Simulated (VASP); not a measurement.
# SmSi2Ir2 (I4/mmm) in VASP: single point with PBEsol

Aim: the single point of SmSi2Ir2 with PBEsol.

All numbers are computed with VASP 6.6.1; they aren't measurements. Logs are shortened: lines on timing, memory, paths and dates and some standing lists are left out, and cuts for length are marked.

## Step 1: The cell of the first run

It takes space group I4/mmm (No. 139, tetragonal). The conventional cell has a = 4.061 Å, b = 4.061 Å, c = 10.085 Å, α = 90.00°, β = 90.00°, γ = 90.00°. Sm (site symmetry 4/mmm) has 10 Si at 3.13 to 3.79 Å and 8 Ir at 3.24 Å and 4 Sm at 4.06 Å within 4.1 Å. Si (site symmetry 4mm) has 4 Ir at 2.39 Å and 1 Si at 2.51 Å and 4 Sm at 3.13 Å within 3.2 Å. Within 3.3 Å of Ir (site symmetry -4m2) lie 4 Si at 2.39 Å and 4 Ir at 2.87 Å and 4 Sm at 3.24 Å.

## Step 2: Single point, PBEsol, collinear spin, ferromagnetic start

Contents of INCAR:

```
PREC = Accurate ; ENCUT = 520
EDIFF = 1E-7 ; ISMEAR = 0
SIGMA = 0.1 ; LREAL = False
LASPH = True ; NELM = 150
ALGO = Normal ; ISIF = 2
LWAVE = False ; LCHARG = True
ISPIN = 2 ; MAGMOM = 6.03 0 0 0 0
LORBIT = 11 ; LMAXMIX = 6
GGA = PS ; LVHAR = True
NBANDS = 33 ; KPAR = 4
```

Contents of KPOINTS:

```
Automatic mesh
0
Gamma
  14 14 14
```

Contents of POSCAR:

```
SmSi2Ir2
1.0
   -2.0306960450      2.0306960450      5.0424578619
    2.0306960450     -2.0306960450      5.0424578619
    2.0306960450      2.0306960450     -5.0424578619
Sm Si Ir
1 2 2
Direct
    0.0000000000      0.0000000000      0.0000000000
    0.3754473483      0.3754473483      0.0000000000
    0.6245526517      0.6245526517      0.0000000000
    0.7500000000      0.2500000000      0.5000000000
    0.2500000000      0.7500000000      0.5000000000
```

Potentials or basis: VASP PAW PBE potentials, release 64 (Sm, Si, Ir).

Command:

```console
cat potpaw_PBE.64/Sm/POTCAR potpaw_PBE.64/Si/POTCAR potpaw_PBE.64/Ir/POTCAR > POTCAR
mpirun -np 4 vasp_std > vasp.out
```

OUTCAR:

```text
PREC = Accurate
   ENCUT = 520
   EDIFF = 1E-7
   ISMEAR = 0
   LREAL = False
   LASPH = True
   NELM = 150
   ISIF = 2
   ISPIN = 2
   LORBIT = 11
   GGA = PS

 ion  position               nearest neighbor table
   1  0.000  0.000  0.000-   3 3.13   3 3.13   3 3.13   2 3.13   3 3.13   2 3.13   2 3.13   2 3.13
                             5 3.24   4 3.24   5 3.24   4 3.24   4 3.24   4 3.24   5 3.24   5 3.24
   2  0.375  0.375  0.000-   4 2.39   5 2.39   5 2.39   4 2.39   3 2.51   1 3.13   1 3.13   1 3.13
                             1 3.13
   3  0.625  0.625  0.000-   5 2.39   4 2.39   4 2.39   5 2.39   2 2.51   1 3.13   1 3.13   1 3.13
                             1 3.13
   4  0.750  0.250  0.500-   2 2.39   3 2.39   2 2.39   3 2.39   5 2.87   5 2.87   5 2.87   5 2.87
                             1 3.24   1 3.24   1 3.24   1 3.24
   5  0.250  0.750  0.500-   2 2.39   3 2.39   2 2.39   3 2.39   4 2.87   4 2.87   4 2.87   4 2.87
                             1 3.24   1 3.24   1 3.24   1 3.24

  LATTYP: Found a body centered tetragonal cell.
 ALAT       =     4.0613920900
 C/A-ratio  =     2.4831179803

  Lattice vectors:

 A1 = (  -2.0306960450,   2.0306960450,   5.0424578619)
 A2 = (   2.0306960450,  -2.0306960450,   5.0424578619)
 A3 = (   2.0306960450,   2.0306960450,  -5.0424578619)

Analysis of symmetry for initial positions (statically):
=====================================================================
 Subroutine PRICEL returns:
 Original cell was already a primitive cell.

 Routine SETGRP: Setting up the symmetry group for a
 body centered tetragonal supercell.

 Subroutine GETGRP returns: Found 16 space group operations
 (whereof 16 operations were pure point group operations)
 out of a pool of 16 trial point group operations.

The static configuration has the point symmetry D_4h.

Analysis of symmetry for dynamics (positions and initial velocities):
=====================================================================
 Subroutine PRICEL returns:
 Original cell was already a primitive cell.

 Routine SETGRP: Setting up the symmetry group for a
 body centered tetragonal supercell.

 Subroutine GETGRP returns: Found 16 space group operations
 (whereof 16 operations were pure point group operations)
 out of a pool of 16 trial point group operations.

The dynamic configuration has the point symmetry D_4h.

Analysis of structural, dynamic, and magnetic symmetry:
=====================================================================
 Subroutine PRICEL returns:
 Original cell was already a primitive cell.

 Routine SETGRP: Setting up the symmetry group for a
 body centered tetragonal supercell.

 Subroutine GETGRP returns: Found 16 space group operations
 (whereof 16 operations were pure point group operations)
 out of a pool of 16 trial point group operations.

The overall configuration has the point symmetry D_4h.

 Subroutine INISYM returns: Found 16 space group operations
 (whereof 16 operations are pure point group operations),
 and found     1 'primitive' translations

----------------------------------------------------------------------------------------

                                     Primitive cell

  volume of cell :      83.1749

  direct lattice vectors                    reciprocal lattice vectors
    -2.030696045  2.030696045  5.042457862     0.000000000  0.246220995  0.099157993
     2.030696045 -2.030696045  5.042457862     0.246220995  0.000000000  0.099157993
     2.030696045  2.030696045 -5.042457862     0.246220995  0.246220995  0.000000000

  length of vectors
     5.802916003  5.802916003  5.802916003     0.265437536  0.265437536  0.348209070

  position of ions in fractional coordinates (direct lattice)
     0.000000000  0.000000000  0.000000000
     0.375447348  0.375447348  0.000000000
     0.624552652  0.624552652  0.000000000
     0.750000000  0.250000000  0.500000000
     0.250000000  0.750000000  0.500000000

  ion indices of the primitive-cell ions
   primitive index   ion index
                 1           1
                 2           2
                 3           3
                 4           4
                 5           5
[... 26 lines left out ...]

 Following reciprocal coordinates:
            Coordinates               Weight
  0.000000  0.000000  0.000000      1.000000
  0.071429  0.000000 -0.000000      8.000000
  0.142857  0.000000 -0.000000      8.000000
  0.214286  0.000000  0.000000      8.000000
  0.285714  0.000000 -0.000000      8.000000
  0.357143  0.000000 -0.000000      8.000000
[... 16 lines left out ...]
  0.214286  0.142857  0.000000     16.000000
  0.285714  0.142857 -0.000000     16.000000
 [... further k-points ...]
   k-points           NKPTS =    244   k-points in BZ     NKDIM =    244   number of bands    NBANDS=     33
   number of dos      NEDOS =    301   number of ions     NIONS =      5
   total plane-waves  NPLWV = 110592
   dimension x,y,z NGX =    48 NGY =   48 NGZ =   48
   dimension x,y,z NGXF=    96 NGYF=   96 NGZF=   96
   ions per type =               1   2   2
   NGX,Y,Z   is equivalent  to a cutoff of  13.75, 13.75, 13.75 a.u.
   NGXF,Y,Z  is equivalent  to a cutoff of  27.50, 27.50, 27.50 a.u.
 SYSTEM =  unknown system
   PREC   = accura    normal or accurate (medium, high low for compatibility)
   ISTART =      0    job   : 0-new  1-cont  2-samecut
   ICHARG =      2    charge: 1-file 2-atom 10-const
   ISPIN  =      2    spin polarized calculation?
   LNONCOLLINEAR =      F non collinear calculations
   LSORBIT =      F    spin-orbit coupling
   LASPH  =      T    aspherical Exc in radial PAW
   ENCUT  =  520.0 eV  38.22 Ry    6.18 a.u.  10.79 10.79 10.79*2*pi/ulx,y,z
   NELM   =    150;   NELMIN=  2; NELMDL= -5     # of ELM steps
   EDIFF  = 0.1E-06   stopping-criterion for ELM
   LREAL  =      F    real-space projection
   EDIFFG = 0.1E-05   stopping-criterion for IOM
   NSW    =      0    number of steps for IOM
   IBRION =     -1    ionic relax: 0-MD 1-quasi-New 2-CG
   NFREE  =      0    steps in history (QN), initial steepest desc. (CG)
   ISIF   =      2    stress and relaxation
   ISYM   =      2    0-nonsym 1-usesym 2-fastsym
   POTIM  = 0.5000    time-step for ionic-motion
   TEBEG  =    0.0;   TEEND  =   0.0 temperature during run
   PSTRESS=    0.0 pullay stress
   NELECT =      42.0000    total number of electrons
   NUPDOWN=      -1.0000    fix difference up-down
   EMIN   =  10.00;   EMAX   =-10.00  energy-range for DOS
   EFERMI =   0.00;   METHOD = LEGACY
   ISMEAR =     0;   SIGMA  =   0.10  broadening in eV -4-tet -1-fermi 0-gaus
   EFERMI_NEDOS =   21; number of points for ismear=-14 and -15
   IALGO  =     38    algorithm
   IMIX   =      4    mixing-type and parameters
     AMIX     =   0.40;   BMIX     =  1.00
     AMIX_MAG =   1.60;   BMIX_MAG =  1.00
  volume/ion in A,a.u.               =      16.63       112.26
  Fermi-wavevector in a.u.,A,eV,Ry     =   1.303649  2.463539 23.123098  1.699500
  Thomas-Fermi vector in A             =   2.434637
   LORBIT       =     11    0 simple, 1 ext, 2 COOP (PROOUT), +10 PAW based schemes
   GGA     = PS    functional components
   LHFCALC =     F    Hartree Fock is set to
   AEXX    =    0.0000 exact exchange contribution
   IVDW    =     0    specifies the selected vdW correction
   LEPSILON=     F    determine dielectric tensor
   LRPA    =     F    only Hartree local field effects (RPA)
 spin polarized calculation
 Gauss-broadening in eV      SIGMA  =   0.10
  energy-cutoff  :      520.00
  volume of cell :       83.17
 maximum number of plane-waves:      2261
 NGX is ok and might be reduce to    48
   NGX = 21   NGY = 21   NGZ = 21

 number of electron      41.9999999 magnetization       5.6664288

 Free energy of the ion-electron system (eV)
  ---------------------------------------------------
  ext. energy  EPLUGINS =         0.00000000
  ---------------------------------------------------
  free energy    TOTEN  =       -46.02583229 eV

  energy without entropy =      -45.98164852  energy(sigma->0) =      -46.00374041

 E-fermi :   7.8915     XC(G=0): -12.1517

 val. band max:        7.8914799396   @ k =   0.4286   0.1429   0.0714
 cond. band min:       7.8915651994   @ k =  -0.2857  -0.4286   0.2143
 fundamental gap:      0.0000852599
 Fermi energy:         7.8915153688

 spin component 1

 k-point     1 :       0.0000    0.0000    0.0000
  band No.  band energies     occupation
      1     -31.6858      1.00000
      2     -11.3173      1.00000
      3     -11.2475      1.00000
      4     -11.2475      1.00000
      5      -3.6935      1.00000
      6      -0.6429      1.00000
[... 853 lines left out ...]
     32      13.1971      0.00000
     33      13.4839      0.00000

 [... further k-points ...]

 spin component 2

 k-point     1 :       0.0000    0.0000    0.0000
  band No.  band energies     occupation
      1     -29.2080      1.00000
      2      -9.5653      1.00000
      3      -9.4296      1.00000
      4      -9.4296      1.00000
      5      -3.6307      1.00000
      6      -0.6388      1.00000
[... 853 lines left out ...]
     32      13.7643      0.00000
     33      13.9979      0.00000

 [... further k-points ...]
[... 5 lines left out ...]
  --------------------------------------------------------------------------------------
  -------------------------------------------------------------------------------------
  Total        0.2587329      0.2587329      0.1125615      0.0000000     -0.0000000      0.0000000
  in kB        4.9839084      4.9839084      2.1682450      0.0000000     -0.0000000      0.0000000
  external PRESSURE =       4.0453539 kB  Pullay stress =       0.0000000 kB

 VOLUME and BASIS-vectors are now :
 -----------------------------------------------------------------------------
  energy-cutoff  :      520.00
  volume of cell :       83.17
      direct lattice vectors                 reciprocal lattice vectors
    -2.030696045  2.030696045  5.042457862     0.000000000  0.246220995  0.099157993
     2.030696045 -2.030696045  5.042457862     0.246220995  0.000000000  0.099157993
     2.030696045  2.030696045 -5.042457862     0.246220995  0.246220995  0.000000000

 POSITION                                       TOTAL-FORCE (eV/Angst)
 -----------------------------------------------------------------------------------
      0.00000      0.00000      0.00000        -0.000000     -0.000000      0.000000
      0.00000      0.00000      3.78635        -0.000000     -0.000000      0.067397
      0.00000      0.00000      6.29856         0.000000      0.000000     -0.067397
      0.00000      2.03070      2.52123        -0.000000     -0.000000      0.000000
      2.03070      0.00000      2.52123        -0.000000     -0.000000     -0.000000
 -----------------------------------------------------------------------------------
    total drift:                                0.000000     -0.000000      0.000000

  FREE ENERGIE OF THE ION-ELECTRON SYSTEM (eV)
  ---------------------------------------------------
  free  energy   TOTEN  =       -46.0258322950 eV

  energy  without entropy=      -45.9816485163  energy(sigma->0) =      -46.00374041

 total charge

# of ion       s       p       d       f       tot
--------------------------------------------------
    1        2.027   5.650   0.499   5.405  13.580
    2        0.741   0.916   0.000   0.000   1.656
    3        0.741   0.916   0.000   0.000   1.656
    4        0.674   0.722   7.198   0.000   8.594
    5        0.674   0.722   7.198   0.000   8.594
--------------------------------------------------
tot          4.857   8.925  14.894   5.405  34.080

 magnetization (x)

# of ion       s       p       d       f       tot
--------------------------------------------------
    1       -0.013  -0.077   0.084   5.338   5.332
    2       -0.004  -0.002   0.000   0.000  -0.006
    3       -0.004  -0.002   0.000   0.000  -0.006
    4       -0.003   0.008  -0.022   0.000  -0.017
    5       -0.003   0.008  -0.022   0.000  -0.017
--------------------------------------------------
tot         -0.029  -0.064   0.041   5.338   5.286
```

It took 21 min on 4 MPI ranks of Intel Xeon Platinum 8488C (Sapphire Rapids), shared host; peak memory 1.2 GiB.

Results:

```yaml
Free_energy: -46.0258 eV
Pressure: 0.4 GPa
Largest_force: 0.067 eV/Å
Net_moment: 5.67 μB per cell
Site_moments: Sm +5.33; Si -0.01; Ir -0.02 μB
Valence_electrons_inside_the_program's_atomic_spheres: Sm 13.58; Si 1.66; Ir 8.59
```

Forces in eV/Å, atoms in the order of the input:
```
Sm   0.000  0.000  0.000
Si   0.000  0.000  0.067
Si   0.000  0.000 -0.067
Ir   0.000  0.000  0.000
Ir   0.000  0.000  0.000
```

Levels at points of the mesh, in eV from the Fermi level:
Spin up:
```tsv
k point	band 22	band 23	band 24	band 25	band 26	band 27
(0.00, 0.00, 0.00)	-0.27	-0.25	-0.11	-0.11	0.15	0.76
(0.50, 0.00, 0.00)	-0.18	-0.12	0.01	0.15	0.18	2.31
(0.50, 0.50, 0.00)	-0.27	-0.26	-0.06	-0.02	0.06	1.18
(0.50, 0.50, 0.50)	-0.06	-0.06	0.37	0.37	0.76	1.96
```
Spin down:
```csv
k point,band 16,band 17,band 18,band 19,band 20,band 21
"(0.00, 0.00, 0.00)",-0.98,-0.79,-0.79,0.02,0.76,2.14
"(0.50, 0.00, 0.00)",-2.89,-2.28,-1.15,0.46,1.92,2.61
"(0.50, 0.50, 0.00)",-1.69,-1.65,-1.25,-1.01,1.18,1.32
"(0.50, 0.50, 0.50)",-0.14,-0.14,0.12,0.76,2.27,2.94
```

Caveat: the magnetic or orbital state may not be the lowest; the PAW data sets were made with another functional, which shifts forces and pressure a little; spin-orbit coupling is left out, which moves the levels of the heavy elements; semilocal functionals describe open f shells poorly, which spoils levels, moments and volumes.
